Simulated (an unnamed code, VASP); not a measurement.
# TaP: VASP beside the unnamed code, part 2 of 2

Wanted: the spread between two codes on one cell, functional and k mesh. The cell is taken from a series of runs on this material, whose earlier steps may have relaxed, scaled, displaced or heated it; both programs get it as it stands.

VASP 6.6.1 and the unnamed code.

So far: Set-up; VASP: relaxation of cell and atoms, PBEsol.

## (3) the unnamed code: relaxation of cell and atoms, PBEsol

Level of this step: the unnamed code beside VASP: Kohn-Sham DFT, plane waves, PBEsol (unnamed code).

The unnamed code runs on its default PAW (the set named soft_2) files.

The same cell, functional, mesh and smearing now go to the unnamed code, which takes its cutoff from its data sets.

Input file input.yaml:

```yaml
crystal:
  lattice:
    - [-1.6545405176, 1.6545405176, 5.6409562714]
    - [1.6545405176, -1.6545405176, 5.6409562714]
    - [1.6545405176, 1.6545405176, -5.6409562714]
  atoms:
    - { symbol: Ta, position: [0.7493790919, 0.2493790919, 0.5] }
    - { symbol: Ta, position: [0.9993790919, 0.9993790919, 0.0] }
    - { symbol: P, position: [0.1666228981, 0.6666228981, 0.5] }
    - { symbol: P, position: [0.4166228981, 0.4166228981, 0.0] }
kpoints:
  mp_grid: { grid: [12, 12, 12] }
hamiltonian:
  xc: pbesol
scf:
  occupations: { method: methfessel_paxton, width: 0.2 }
output:
  forces: true
  stress: true
  eigenvalues: true
relax:
  adjacent_minimum: "off"
  f_tol: 0.001
  max_steps: 60
  cell: { stress_tol: 0.01 }
```

Command:

```bash
$ dft run input.yaml --threads 4 --pin off --max-ram 10240MiB --backend cpu --events-out ev --progress --plain --runs-dir out
```

Numbers of over 12 decimals in the logs are rounded to 6 here.

Log:

```text
basis.fft_grid_basis auto: the FFT boxes are laid along the combinations [[1, 0, 1], [0, 1, 1], [0, 0, 1]] of the cell's own vectors, 3.309, 3.309 and 6.107 Å long. The dense box has 24×24×45 points. Along the cell's own vectors, as sized, it would have 45×45×45, 3.52 times as many. Of the 8 symmetry operations that the crystal satisfies within crystal.symmetry.tolerance (time reversal apart; of a slab, those that ke [...]
Engine: dft, aarch64-unknown-linux-gnu
Pseudopotentials: kind: paw
Pseudopotential: Ta, paw, valence charge 13, recommended cutoff 420 eV (normal), Ta.paw
Pseudopotential: P, paw, valence charge 5, recommended cutoff 420 eV (normal), P.paw
Functional definition: PBEsol
  exchange = pbesol_x
  correlation = pbesol_c
Crystal: 4 atoms, lattice volume = 61.769 Å³
Basis set: ecut = 420 eV, 1215 PW (Γ), FFT grids on a1+a3, a2+a3, a3, exchange–correlation on 48×48×90 points (8 copies of the dense FFT grid, shifted against one another)
Bands: 22, of which v1, the nominal top of the filled ones, is band 18 counted from 1 (17 counted from 0)
Symmetry: 8 space group operations
Space group: I41md (ITA 109), of the structure as read, at distance tolerance 4.0e-5 Å
k-points: 163 of 1728 (time reversal used)
Non-local potential: Ta, projectors of the file, l = 0: 3, l = 1: 2, l = 2: 2, l = 3: 1
Non-local potential: P, projectors of the file, l = 0: 2, l = 1: 2, l = 2: 2
PAW form: soft (Blöchl's): semilocal exchange-correlation on the pseudo side does not see the compensation charge
PAW frozen core: Ta, regenerated for the run's functional, and the local potential with it (the file was generated under x = pbe(κ = 0.804, μ = 0.219515), c = pbe(β = 0.066725))
PAW frozen core: P, regenerated for the run's functional, and the local potential with it (the file was generated under x = pbe(κ = 0.804, μ = 0.219515), c = pbe(β = 0.066725))
PAW one-centre angular grid: Ta, 590 points (default); XC on 64 Gauss nodes
PAW one-centre angular grid: P, 110 points (default); XC on 64 Gauss nodes
Initial density: superposition of atomic densities (neutral atoms: chi_scale 0, normalization atom), corrected by the library's trained network
Initial wavefunctions: pseudopotential atomic-orbital guess
Functional: x = pbesol(κ = 0.804, μ = 0.123457), c = pbesol(β = 0.046)
SCF iter   1: F=—  HF=-21097.218959 eV  |F-HF|=—  |Δ(HF+E_count)|=         —  Δρ=7.14e-3  dr2=1.62e-2  ethr=1.77e-3  ⟨swp⟩=5.1  Hψ=17211  notcnv=0
preconditioner: auto → Kerker (q_TF=auto, 2.494 Å⁻¹)  [metal: Δε(μ)=0.012 eV  Ē_g=7.293 eV  σ=0.200 eV  W_gap=0.05  n_scr=12 (ndim 8)  ℏωp=21.1 eV  f_vac=0.000  D(μ)=0.41/eV (n_scr^D=0)]
SCF iter   2: F=—  HF=-21097.218367 eV  |F-HF|=—  |Δ(HF+E_count)|=   5.92e-4  S|Δr|=    0.00e0  Δρ=4.13e-3  dr2=5.49e-3  ethr=4.50e-5  ⟨swp⟩=1.0  Hψ=4890  notcnv=0
SCF iter   3: F=—  HF=-21097.218061 eV  |F-HF|=—  |Δ(HF+E_count)|=   3.06e-4  S|Δr|=    0.00e0  Δρ=4.45e-4  dr2=1.25e-4  ethr=1.53e-5  ⟨swp⟩=2.8  Hψ=5200  notcnv=0
SCF iter   4: F=—  HF=-21097.218032 eV  |F-HF|=—  |Δ(HF+E_count)|=   2.86e-5  S|Δr|=    0.00e0  Δρ=1.10e-4  dr2=6.05e-6  ethr=3.48e-7  ⟨swp⟩=2.6  Hψ=5403  notcnv=0
SCF iter   5: F=—  HF=-21097.218025 eV  |F-HF|=—  |Δ(HF+E_count)|=   7.25e-6  S|Δr|=    0.00e0  Δρ=1.57e-5  dr2=1.27e-7  ethr=1.68e-8  ⟨swp⟩=2.2  Hψ=5031  notcnv=0
SCF iter   6: F=-21097.218025 eV  HF=-21097.218025 eV  |F-HF|=2.80e-10  |Δ(HF+E_count)|=   5.88e-9  S|Δr|=    0.00e0  Δρ=2.70e-6  dr2=3.51e-9  ethr=2.78e-10  ⟨swp⟩=5.2  Hψ=14913  notcnv=0
SCF 1 converged in 6 iterations: F = -21097.218025 eV  dr2 = 3.51e-9
  greatest PAW one-centre occupation: 1.000 electrons in one spin orbital (limit 2), on the Ta atom at site 1 (counted from 0), in its partial waves of l = 0
relax step   1: F+E_penalty+E_count = -21097.21802517 eV  Δ(F+E_penalty+E_count) = +0.000e0 eV  max|allowed force component| = 1.046e-3 eV/Å  Δτ_max = 0.0000 Å  P = -0.018 GPa  Ω = 61.769 Å³  (6 SCF iters, dr2 threshold 1.00e-7 eV, accepted)
[...]
relax step   2: F+E_penalty+E_count = -21097.21802928 eV  Δ(F+E_penalty+E_count) = -4.107e-6 eV  max|allowed force component| = 1.447e-3 eV/Å  Δτ_max = 0.0002 Å  P = +0.017 GPa  Ω = 61.754 Å³  energy of the carried Pulay correction = +4.875e-6 eV  (4 SCF iters, dr2 threshold 1.15e-8 eV, rejected (line search))
[...]
relax step   3: F+E_penalty+E_count = -21097.21803142 eV  Δ(F+E_penalty+E_count) = -6.246e-6 eV  max|allowed force component| = 5.833e-4 eV/Å  Δτ_max = 0.0001 Å  P = -0.000 GPa  Ω = 61.761 Å³  energy of the carried Pulay correction = +2.414e-6 eV  (6 SCF iters, accepted)
[...]
relax step   4: F+E_penalty+E_count = -21097.21802929 eV  Δ(F+E_penalty+E_count) = +2.127e-6 eV  max|allowed force component| = 5.837e-4 eV/Å  Δτ_max = 0.0000 Å  P = -0.000 GPa  Ω = 61.761 Å³  stress off target by 1.97e-3 GPa  SCF on the basis re-selected at this cell (its energy is not comparable with the rows above)  (3 SCF iters)
basis re-selected at this cell: Δ(F+E_penalty+E_count) = +2.127e-6 eV, ΔP = -0.000 GPa vs the last step (what re-selecting the basis moved, of the pressure what is left beyond the Pulay correction that the steps carried, after the strain that the cell walked since its last selection, with what the two solves' SCF thresholds leave and, on support functions, any second-order correction that the steps lacked; it is no m [...]
SCF converged after 3 iterations
Stability not checked: this state was not tested for a lower state beside it, because cold or Methfessel-Paxton smearing, or corrected tetrahedra, fill the levels in a way that the test cannot read (fill_not_monotonic; see scf.lower_state_search)
Free energy (F): -21097.218029 eV
Harris-Foulkes:  -21097.218029 eV  (|F-HF|=0.00e0)
Internal energy: -21097.219095 eV  (E = F + TS)
E sigma→0 (E₀):  -21097.218296 eV
Entropy (-TS):   0.001066 eV (0.267 meV/atom)
Fermi energy:    16.247597 eV
--- Per-component energies (eV) ---
  E_band       = -200.683092
  E_kinetic    = 882.424204
  E_local      = -1389.080390  (includes V_loc(G=0)·N_el)
  E_nonlocal   = 102.639009
  E_hartree    = 493.286351
  E_xc         = -561.390696
  E_vxc        = -536.055315  (∫ρ·V_xc dr)
  E_paw        = -17654.275245  (= ΣΔE_a)
  E_vpaw       = -247.183607  (= ΣTr[D̂ρ^β])
  E_aug_tail   = 0.000311  (compensation charges beyond the density's cutoff)
  E_ewald      = -2971.342124
  E_core_change = 0.519485  (= ΣΔE_core)
  E_smearing   = 0.001066  (= −TS)
  E_closure    = 0.000000  (closes the sum)
  Σ components = -21097.218029   (vs F -21097.218029, Δ=0.00e0)
--- Forces (eV/Å), atoms counted from 1 ---
  atom   1  Ta     0.00000000    -0.00000000     0.00058367
  atom   2  Ta    -0.00000000     0.00000000     0.00058367
  atom   3  P      0.00000000     0.00000000    -0.00058364
  atom   4  P     -0.00000000    -0.00000000    -0.00058364
  max |Σ_I F_I| component: 6.91e-8 eV/Å
--- Stress (GPa, compression-positive) ---
        0.000630      -0.000000      -0.000000
       -0.000000       0.000630       0.000000
       -0.000000       0.000000      -0.001973
  P = ⅓ Tr σ = -0.0002 GPa (-0.002 kbar)
--- Band table (eV; the first three rows and the last of 163) ---
  k-point 0: bands = [... 14 lower, 13.7061, 14.2537, 14.6338, 14.6338, 17.2936, 18.2935, 18.9155, 19.5430]
  k-point 1: bands = [... 14 lower, 13.5435, 14.0998, 14.7108, 14.9104, 16.9353, 17.7091, 19.0815, 19.1549]
  k-point 2: bands = [... 14 lower, 13.0662, 14.3449, 15.1959, 15.3342, 16.6196, 16.6972, 18.6470, 19.7027]
  k-point 162: bands = [... 14 lower, 13.2207, 13.2207, 15.3877, 15.3877, 17.7532, 17.7532, 19.1464, 19.1464]
--- Relaxed structure (3 steps of the walk, 2 accepted, 1 SCFs on fresh bases) ---
  F+E_penalty+E_count = -21097.21802929 eV   max|allowed force component| = 5.837e-4 eV/Å   (the final SCF, on the basis selected at the relaxed cell)
  cell:  # Å, volume = 61.7613 Å³
    - [-1.654681, 1.654681, 5.639336]
    - [1.654681, -1.654681, 5.639336]
    - [1.654681, 1.654681, -5.639336]
  atoms:
    - { symbol: Ta, position: [0.749372, 0.249372, 0.500000] }
    - { symbol: Ta, position: [0.999372, 0.999372, -1.710315282362043e-19] }
    - { symbol: P, position: [0.166630, 0.666630, 0.500000] }
    - { symbol: P, position: [0.416630, 0.416630, 0] }
```

Elapsed: 20 s, on 4 threads of Arm Neoverse V2, shared host; peak memory 0.55 GiB.

## (4) Side by side

Known differences besides the potentials themselves: the data sets hold 36 valence electrons in the unnamed code (on its default PAW (the set named soft_2) files) and 32 in VASP; the cutoff is 420 eV in the unnamed code and 500 eV in VASP; the unnamed code makes its cores anew for this functional, VASP keeps those of its PBE data sets; the unnamed code adds a Pulay correction to the stress that steers its cell, VASP none. Total energies have different zeros and are not compared.

Compared:

| quantity | unnamed code | VASP | difference |
| --- | --- | --- | --- |
| volume (Å³) | 61.76 | 61.86 | -0.15 % |
| edge a after relaxation, in the typed setting (Å) | 6.106 | 6.109 | -0.06 % |

## (5) Summary of results

```yaml
difference_in_volume_relaxation_of_cell_and_atoms_pbesol: -0.15 %
```

In words: The difference in volume is -0.15 % (relaxation of cell and atoms, PBEsol), within the 1.2 % picked in this series as the mark of a large difference, as far as the stopping tolerances let one tell. The data sets hold unlike numbers of valence electrons (36 in the unnamed code and 32 in VASP), so part of the differences may come from the potentials. 1 further pair of this series is not shown here. Such differences can come from data sets, numerical settings and the points named under the comparisons, not from the functional's error against experiment.

[Lines on the potential files, build, host, timing and source positions are cut from VASP's logs without a mark.]

[Logs are printed without paths, hosts, clocks, repeated set-up lines and the standing remarks that a program may print on its own settings, such as how far it seeks lower states.]

[Hosts, paths, dates, database ids (printed as entryN), source tags and the programs' standing remarks are cut or masked in the printed files.]

[VASP runs that did not converge can be left out without a line of their own.]
